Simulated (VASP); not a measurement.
# ScGa3 (Pm-3m) in VASP: further runs

ScGa3 is run at these levels: PBEsol; tasks: single point.

All numbers are computed with VASP 6.6.1; they aren't measurements. Logs are shortened: lines on timing, memory, paths and dates and some standing lists are left out, and cuts for length are marked.

### Step 1. The cell of the first run

It takes space group Pm-3m (No. 221, cubic). Conventional cell: a = 4.131 Å, b = 4.131 Å, c = 4.131 Å, α = 90.00°, β = 90.00°, γ = 90.00°. Sc (site symmetry m-3m) has 12 Ga at 2.92 Å within 3.8 Å. Within 3.8 Å of Ga (site symmetry 4/mmm) lie 4 Sc at 2.92 Å and 8 Ga at 2.92 Å.

### Step 2. Single point, PBEsol

INCAR reads:

```
SYSTEM = ScGa3
PREC = Accurate ; ENCUT = 500
EDIFF = 1E-6 ; ISMEAR = 1
SIGMA = 0.05 ; LREAL = .FALSE.
LASPH = .TRUE. ; NELM = 120
ALGO = Normal ; ISIF = 2
LWAVE = .FALSE. ; LCHARG = .TRUE.
GGA = PS ; LELF = .TRUE.
LVHAR = .TRUE. ; NBANDS = 33
GGA_COMPAT = .FALSE.
```

KPOINTS reads:

```
regular mesh
0
G
  7 7 7
  0 0 0
```

POSCAR reads:

```
ScGa3
1.0
    4.1310811543      0.0000000000      0.0000000000
    0.0000000000      4.1310811543      0.0000000000
    0.0000000000      0.0000000000      4.1310811543
Sc Ga
1 3
Direct
    0.0000000000      0.0000000000      0.0000000000
    0.0000000000      0.5000000000      0.5000000000
    0.5000000000      0.0000000000      0.5000000000
    0.5000000000      0.5000000000      0.0000000000
```

Potentials or basis: VASP PAW PBE potentials, release 64 (Sc_sv, Ga_d).

Launch:

```bash
$ cat potpaw_PBE.64/Sc_sv/POTCAR potpaw_PBE.64/Ga_d/POTCAR > POTCAR
$ mpirun -np 1 vasp_std > vasp.out
```

OUTCAR:

```text
SYSTEM = ScGa3
   PREC = Accurate
   ENCUT = 500
   EDIFF = 1E-6
   ISMEAR = 1
   LREAL = .FALSE.
   LASPH = .TRUE.
   NELM = 120
   ISIF = 2
   GGA = PS

 ion  position               nearest neighbor table
   1  0.000  0.000  0.000-   2 2.92   3 2.92   4 2.92   2 2.92   3 2.92   2 2.92   4 2.92   2 2.92
                             3 2.92   4 2.92   3 2.92   4 2.92
   2  0.000  0.500  0.500-   1 2.92   1 2.92   1 2.92   1 2.92
   3  0.500  0.000  0.500-   1 2.92   1 2.92   1 2.92   1 2.92
   4  0.500  0.500  0.000-   1 2.92   1 2.92   1 2.92   1 2.92

  LATTYP: Found a simple cubic cell.
 ALAT       =     4.1310811543

  Lattice vectors:

 A1 = (   4.1310811543,   0.0000000000,   0.0000000000)
 A2 = (   0.0000000000,   4.1310811543,   0.0000000000)
 A3 = (   0.0000000000,   0.0000000000,   4.1310811543)

Analysis of symmetry for initial positions (statically):
=====================================================================
 Subroutine PRICEL returns:
 Original cell was already a primitive cell.

 Routine SETGRP: Setting up the symmetry group for a
 simple cubic supercell.

 Subroutine GETGRP returns: Found 48 space group operations
 (whereof 48 operations were pure point group operations)
 out of a pool of 48 trial point group operations.

The static configuration has the point symmetry O_h .

Analysis of symmetry for dynamics (positions and initial velocities):
=====================================================================
 Subroutine PRICEL returns:
 Original cell was already a primitive cell.

 Routine SETGRP: Setting up the symmetry group for a
 simple cubic supercell.

 Subroutine GETGRP returns: Found 48 space group operations
 (whereof 48 operations were pure point group operations)
 out of a pool of 48 trial point group operations.

The dynamic configuration has the point symmetry O_h .

 Subroutine INISYM returns: Found 48 space group operations
 (whereof 48 operations are pure point group operations),
 and found     1 'primitive' translations

----------------------------------------------------------------------------------------

                                     Primitive cell

  volume of cell :      70.5003

  direct lattice vectors                    reciprocal lattice vectors
     4.131081154  0.000000000  0.000000000     0.242067382  0.000000000  0.000000000
     0.000000000  4.131081154  0.000000000     0.000000000  0.242067382  0.000000000
     0.000000000  0.000000000  4.131081154     0.000000000  0.000000000  0.242067382

  length of vectors
     4.131081154  4.131081154  4.131081154     0.242067382  0.242067382  0.242067382

  position of ions in fractional coordinates (direct lattice)
     0.000000000  0.000000000  0.000000000
     0.000000000  0.500000000  0.500000000
     0.500000000  0.000000000  0.500000000
     0.500000000  0.500000000  0.000000000

  ion indices of the primitive-cell ions
   primitive index   ion index
                 1           1
                 2           2
                 3           3
                 4           4

----------------------------------------------------------------------------------------

 KPOINTS: regular mesh

Automatic generation of k-mesh.
 Grid dimensions read from file:
 generate k-points for:    7    7    7

 Generating k-lattice:

  Cartesian coordinates                     Fractional coordinates (reciprocal lattice)
     0.034581055  0.000000000  0.000000000     0.142857143  0.000000000  0.000000000
     0.000000000  0.034581055  0.000000000     0.000000000  0.142857143  0.000000000
     0.000000000  0.000000000  0.034581055     0.000000000  0.000000000  0.142857143

  Length of vectors
     0.034581055  0.034581055  0.034581055

  Shift w.r.t. Gamma in fractional coordinates (k-lattice)
     0.000000000  0.000000000  0.000000000

 Subroutine IBZKPT returns following result:
 ===========================================

 Found     20 irreducible k-points:

 Following reciprocal coordinates:
            Coordinates               Weight
  0.000000  0.000000  0.000000      1.000000
  0.142857  0.000000  0.000000      6.000000
  0.285714  0.000000  0.000000      6.000000
  0.428571  0.000000  0.000000      6.000000
  0.142857  0.142857  0.000000     12.000000
  0.285714  0.142857  0.000000     24.000000
[... 12 lines left out ...]
  0.428571  0.428571  0.285714     24.000000
  0.428571  0.428571  0.428571      8.000000
   k-points           NKPTS =     20   k-points in BZ     NKDIM =     20   number of bands    NBANDS=     33
   number of dos      NEDOS =    301   number of ions     NIONS =      4
   total plane-waves  NPLWV =  27000
   dimension x,y,z NGX =    30 NGY =   30 NGZ =   30
   dimension x,y,z NGXF=    60 NGYF=   60 NGZF=   60
   ions per type =               1   3
   NGX,Y,Z   is equivalent  to a cutoff of  12.07, 12.07, 12.07 a.u.
   NGXF,Y,Z  is equivalent  to a cutoff of  24.15, 24.15, 24.15 a.u.
 SYSTEM =  ScGa3
   PREC   = accura    normal or accurate (medium, high low for compatibility)
   ISTART =      0    job   : 0-new  1-cont  2-samecut
   ICHARG =      2    charge: 1-file 2-atom 10-const
   ISPIN  =      1    spin polarized calculation?
   LNONCOLLINEAR =      F non collinear calculations
   LSORBIT =      F    spin-orbit coupling
   LASPH  =      T    aspherical Exc in radial PAW
   ENCUT  =  500.0 eV  36.75 Ry    6.06 a.u.   7.53  7.53  7.53*2*pi/ulx,y,z
   NELM   =    120;   NELMIN=  2; NELMDL= -5     # of ELM steps
   EDIFF  = 0.1E-05   stopping-criterion for ELM
   LREAL  =      F    real-space projection
   EDIFFG = 0.1E-04   stopping-criterion for IOM
   NSW    =      0    number of steps for IOM
   IBRION =     -1    ionic relax: 0-MD 1-quasi-New 2-CG
   NFREE  =      0    steps in history (QN), initial steepest desc. (CG)
   ISIF   =      2    stress and relaxation
   ISYM   =      2    0-nonsym 1-usesym 2-fastsym
   POTIM  = 0.5000    time-step for ionic-motion
   TEBEG  =    0.0;   TEEND  =   0.0 temperature during run
   PSTRESS=    0.0 pullay stress
   NELECT =      50.0000    total number of electrons
   NUPDOWN=      -1.0000    fix difference up-down
   EMIN   =  10.00;   EMAX   =-10.00  energy-range for DOS
   EFERMI =   0.00;   METHOD = LEGACY
   ISMEAR =     1;   SIGMA  =   0.05  broadening in eV -4-tet -1-fermi 0-gaus
   EFERMI_NEDOS =   21; number of points for ismear=-14 and -15
   IALGO  =     38    algorithm
   IMIX   =      4    mixing-type and parameters
     AMIX     =   0.40;   BMIX     =  1.00
     AMIX_MAG =   1.60;   BMIX_MAG =  1.00
  volume/ion in A,a.u.               =      17.63       118.94
  Fermi-wavevector in a.u.,A,eV,Ry     =   1.459938  2.758883 28.999719  2.131419
  Thomas-Fermi vector in A             =   2.576446
   LORBIT       =      0    0 simple, 1 ext, 2 COOP (PROOUT), +10 PAW based schemes
   GGA     = PS    functional components
   LHFCALC =     F    Hartree Fock is set to
   AEXX    =    0.0000 exact exchange contribution
   IVDW    =     0    specifies the selected vdW correction
   LEPSILON=     F    determine dielectric tensor
   LRPA    =     F    only Hartree local field effects (RPA)
 non-spin polarized calculation
 Methfessel and Paxton  Order N= 1 SIGMA  =   0.05
  energy-cutoff  :      500.00
  volume of cell :       70.50
 maximum number of plane-waves:      1806
 NGX is ok and might be reduce to    30
   NGX = 15   NGY = 15   NGZ = 15

 number of electron      50.0000007 magnetization

 Free energy of the ion-electron system (eV)
  ---------------------------------------------------
  ext. energy  EPLUGINS =         0.00000000
  ---------------------------------------------------
  free energy    TOTEN  =       -18.78169563 eV

  energy without entropy =      -18.77959537  energy(sigma->0) =      -18.78099555

 E-fermi :   6.0050     XC(G=0): -11.4916

 val. band max:        5.9922941653   @ k =   0.4286   0.1429   0.0000
 cond. band min:       6.0229049006   @ k =   0.4286   0.4286   0.1429
 fundamental gap:      0.0306107353
 Fermi energy:         6.0049578934

 k-point     1 :       0.0000    0.0000    0.0000
  band No.  band energies     occupation
      1     -43.2007      2.00000
      2     -21.9578      2.00000
      3     -21.9578      2.00000
      4     -21.9578      2.00000
      5      -8.9646      2.00000
      6      -8.9420      2.00000
[... 25 lines left out ...]
     32      10.9541      0.00000
     33      10.9541      0.00000

 k-point     2 :       0.1429    0.0000    0.0000
  band No.  band energies     occupation
      1     -43.2005      2.00000
      2     -21.9632      2.00000
      3     -21.9576      2.00000
      4     -21.9576      2.00000
      5      -8.9486      2.00000
      6      -8.9373      2.00000
[... 25 lines left out ...]
     32      11.1287      0.00000
     33      11.1289      0.00000

 k-point     3 :       0.2857    0.0000    0.0000
  band No.  band energies     occupation
      1     -43.2000      2.00000
      2     -21.9753      2.00000
      3     -21.9571      2.00000
      4     -21.9571      2.00000
      5      -8.9261      2.00000
      6      -8.9071      2.00000
[... 25 lines left out ...]
     32      10.7444      0.00000
     33      11.0828      0.00000

 k-point     4 :       0.4286    0.0000    0.0000
  band No.  band energies     occupation
      1     -43.1997      2.00000
      2     -21.9850      2.00000
      3     -21.9567      2.00000
      4     -21.9567      2.00000
      5      -8.9163      2.00000
      6      -8.8636      2.00000
[... 529 lines left out ...]
     32      11.3684      0.00000
     33      12.1010      0.00000

 k-point    19 :       0.4286    0.4286    0.2857
  band No.  band energies     occupation
      1     -43.1981      2.00000
      2     -21.9784      2.00000
      3     -21.9781      2.00000
      4     -21.9692      2.00000
      5      -8.8661      2.00000
      6      -8.8394      2.00000
[... 25 lines left out ...]
     32      10.2568      0.00000
     33      13.1608      0.00000

 k-point    20 :       0.4286    0.4286    0.4286
  band No.  band energies     occupation
      1     -43.1978      2.00000
      2     -21.9771      2.00000
      3     -21.9766      2.00000
      4     -21.9766      2.00000
      5      -8.8719      2.00000
      6      -8.8572      2.00000
[... 25 lines left out ...]
     32       9.6905      0.00000
     33      15.4196      0.00000

------------------------ aborting loop because EDIFF is reached ----------------------------------------

  FORCE on cell =-STRESS in cart. coord.  units (eV):
  Direction    XX          YY          ZZ          XY          YZ          ZX
  --------------------------------------------------------------------------------------
  -------------------------------------------------------------------------------------
  Total       -1.6849335     -1.6849335     -1.6849335      0.0000000     -0.0000000      0.0000000
  in kB      -38.2914817    -38.2914817    -38.2914817      0.0000000     -0.0000000      0.0000000
  external PRESSURE =     -38.2914817 kB  Pullay stress =       0.0000000 kB

 VOLUME and BASIS-vectors are now :
 -----------------------------------------------------------------------------
  energy-cutoff  :      500.00
  volume of cell :       70.50
      direct lattice vectors                 reciprocal lattice vectors
     4.131081154  0.000000000  0.000000000     0.242067382  0.000000000  0.000000000
     0.000000000  4.131081154  0.000000000     0.000000000  0.242067382  0.000000000
     0.000000000  0.000000000  4.131081154     0.000000000  0.000000000  0.242067382

 POSITION                                       TOTAL-FORCE (eV/Angst)
 -----------------------------------------------------------------------------------
      0.00000      0.00000      0.00000         0.000000      0.000000      0.000000
      0.00000      2.06554      2.06554         0.000000      0.000000      0.000000
      2.06554      0.00000      2.06554         0.000000      0.000000      0.000000
      2.06554      2.06554      0.00000         0.000000      0.000000      0.000000
 -----------------------------------------------------------------------------------
    total drift:                                0.000000      0.000000     -0.000000

  FREE ENERGIE OF THE ION-ELECTRON SYSTEM (eV)
  ---------------------------------------------------
  free  energy   TOTEN  =       -18.7816956338 eV

  energy  without entropy=      -18.7795953687  energy(sigma->0) =      -18.78099555
```

Wall time 45 s (1 thread of Intel Xeon 8481C, shared host); peak memory 0.19 GiB.

What came out:

- Free energy: -18.7817 eV
- Pressure: -3.8 GPa
- Band gap on the k mesh: zero (bands 25 and 26 overlap by 2.92 eV)

Levels at points of the mesh, in eV from the Fermi level:
```
           k point  band 23  band 24  band 25  band 26  band 27  band 28
(0.00, 0.00, 0.00)    -1.84    -1.84    -1.84     1.70     1.70     1.70
```

Caveat: the cell stands under tension; the PAW data sets were made with another functional, which shifts forces and pressure a little.

### Step 3. Single point, PBEsol

This run uses another cell than the first one, of 18.08 Å³/atom.

INCAR reads:

```
SYSTEM = ScGa3
PREC     = Accurate       ! precision mode
ENCUT    = 500            ! plane-wave cutoff, eV
EDIFF    = 1E-6           ! SCF threshold, eV
ISMEAR   = 1              ! smearing method
SIGMA    = 0.05           ! smearing width, eV
LREAL    = .FALSE.        ! projectors in reciprocal space
LASPH    = .TRUE.         ! aspherical terms in the spheres
NELM     = 120            ! most SCF steps
ALGO     = Normal         ! electronic algorithm
ISIF     = 2              ! what is computed and relaxed
LWAVE    = .FALSE.        ! write WAVECAR
LCHARG   = .TRUE.         ! write CHGCAR
GGA      = PS             ! functional
LELF     = .TRUE.         ! ELF
LVHAR    = .TRUE.       
NBANDS   = 33             ! bands
GGA_COMPAT= .FALSE.
```

KPOINTS is that of step 2.

POSCAR reads:

```
ScGa3
1.0
    4.1665428128      0.0000000000      0.0000000000
    0.0000000000      4.1665428128      0.0000000000
    0.0000000000      0.0000000000      4.1665428128
Sc Ga
1 3
Direct
    0.0000000000      0.0000000000      0.0000000000
    0.0000000000      0.5000000000      0.5000000000
    0.5000000000      0.0000000000      0.5000000000
    0.5000000000      0.5000000000      0.0000000000
```

Potentials or basis: VASP PAW PBE potentials, release 64 (Sc_sv, Ga_d).

Launch:

```bash
$ cat potpaw_PBE.64/Sc_sv/POTCAR potpaw_PBE.64/Ga_d/POTCAR > POTCAR
$ mpirun -np 1 vasp_std > vasp.out
```

It took 40 s on 1 thread of Intel Xeon (Emerald Rapids), shared host; peak memory 0.19 GiB.

Results (log left out):

```
Free energy            : -18.7314 eV
Pressure               : -5.1 GPa
Band gap on the k mesh : zero (bands 25 and 26 overlap by 2.85 eV)
```

Levels at points of the mesh, in eV from the Fermi level:
```
           k point  band 23  band 24  band 25  band 26  band 27  band 28
(0.00, 0.00, 0.00)    -1.77    -1.77    -1.77     1.66     1.66     1.66
```

Caveat: the cell stands under tension; the PAW data sets were made with another functional, which shifts forces and pressure a little.

### Step 4. Single point, PBEsol

This run uses another cell than the first one, of 16.71 Å³/atom.

Edit INCAR of step 3 so:

```diff
@@ -12,6 +12,4 @@
 LWAVE    = .FALSE.        ! write WAVECAR
-LCHARG   = .TRUE.         ! write CHGCAR
+LCHARG   = .FALSE.        ! write CHGCAR
 GGA      = PS             ! functional
-LELF     = .TRUE.         ! ELF
-LVHAR    = .TRUE.       
 NBANDS   = 33             ! bands
```

KPOINTS reads:

```
Automatic mesh
0
G
  7 7 7
  0 0 0
```

POSCAR reads:

```
ScGa3
1.0
    4.0582715641      0.0000000000      0.0000000000
    0.0000000000      4.0582715641      0.0000000000
    0.0000000000      0.0000000000      4.0582715641
Sc Ga
1 3
Direct
    0.0000000000      0.0000000000      0.0000000000
    0.0000000000      0.5000000000      0.5000000000
    0.5000000000      0.0000000000      0.5000000000
    0.5000000000      0.5000000000      0.0000000000
```

Launch:

```bash
$ cat potpaw_PBE.64/Sc_sv/POTCAR potpaw_PBE.64/Ga_d/POTCAR > POTCAR
$ mpirun -np 1 vasp_std > vasp.out
```

Run time: 52 s. Hardware: 1 thread of Intel Xeon 8481C, shared host; peak memory 0.19 GiB.

Results (log left out):

```
Free energy            : -18.8396 eV
Pressure               : -1.0 GPa
Band gap on the k mesh : zero (bands 25 and 26 overlap by 3.07 eV)
```

Levels at points of the mesh, in eV from the Fermi level:
```tsv
k point	band 21	band 22	band 23	band 24	band 25	band 26	band 27	band 28	band 29	band 30
(0.00, 0.00, 0.00)	-3.16	-3.16	-1.99	-1.99	-1.99	1.81	1.81	1.81	3.11	3.69
```

Caveat: the PAW data sets were made with another functional, which shifts forces and pressure a little.

### Step 5. Single point, PBEsol

This run uses another cell than the first one, of 15.79 Å³/atom.

INCAR reads:

```
PREC     = Accurate       # precision mode
ENCUT    = 500            # plane-wave cutoff, eV
EDIFF    = 1E-6           # SCF threshold, eV
ISMEAR   = 1              # smearing method
SIGMA    = 0.05           # smearing width, eV
LREAL    = False          # projectors in reciprocal space
LASPH    = True           # aspherical terms in the spheres
NELM     = 120            # most SCF steps
ALGO     = Normal         # electronic algorithm
ISIF     = 2              # what is computed and relaxed
LWAVE    = False          # write WAVECAR
LCHARG   = True           # write CHGCAR
GGA      = PS             # functional
LELF     = True           # ELF
LVHAR    = True         
NBANDS   = 33             # bands
GGA_COMPAT= False
```

KPOINTS reads:

```
Automatic mesh
0
Gamma
  7 7 7
```

POSCAR reads:

```
ScGa3
1.0
    3.9827512434      0.0000000000      0.0000000000
    0.0000000000      3.9827512434      0.0000000000
    0.0000000000      0.0000000000      3.9827512434
Sc Ga
1 3
Direct
    0.0000000000      0.0000000000      0.0000000000
    0.0000000000      0.5000000000      0.5000000000
    0.5000000000      0.0000000000      0.5000000000
    0.5000000000      0.5000000000      0.0000000000
```

Launch:

```bash
$ cat potpaw_PBE.64/Sc_sv/POTCAR potpaw_PBE.64/Ga_d/POTCAR > POTCAR
$ mpirun -np 1 vasp_std > vasp.out
```

Run time: 33 s. Hardware: 1 thread of Intel Xeon 8481C, shared host; peak memory 0.18 GiB.

It converged, with:

```
Free energy            : -18.8027 eV
Pressure               : 4.5 GPa
Band gap on the k mesh : zero (bands 25 and 26 overlap by 3.21 eV)
```

Levels at points of the mesh, in eV from the Fermi level:
```
           k point  band 22  band 23  band 24  band 25  band 26  band 27  band 28  band 29
(0.00, 0.00, 0.00)    -3.15    -2.08    -2.08    -2.08     1.92     1.92     1.92     3.26
```

Caveat: the cell stands under pressure; the PAW data sets were made with another functional, which shifts forces and pressure a little.

### Step 6. Summary

| cell | gap on the mesh (eV) | pressure (GPa) |
| --- | --- | --- |
| a = 4.131 Å, 4 atoms | none | -3.8 |
| a = 4.167 Å, 4 atoms | none | -5.1 |
| a = 4.058 Å, 4 atoms | none | -1.0 |
| a = 3.983 Å, 4 atoms | none | 4.5 |

Alike in all rows: task single point; level PBEsol; potentials or basis VASP PAW PBE potentials, release 64 (Sc_sv, Ga_d); no spin polarisation; k mesh 7 × 7 × 7; cutoff (eV) 500; smearing methfessel-paxton 0.05 eV.

Caveats: the PAW data sets were made with another functional, which shifts forces and pressure a little; the cell stands under tension (at least some runs); the cell stands under pressure (at least some runs).

Absolute energies hang on the potentials; compare differences alone.

The gap in the log of VASP goes by the Fermi energy; the results here count the filled bands.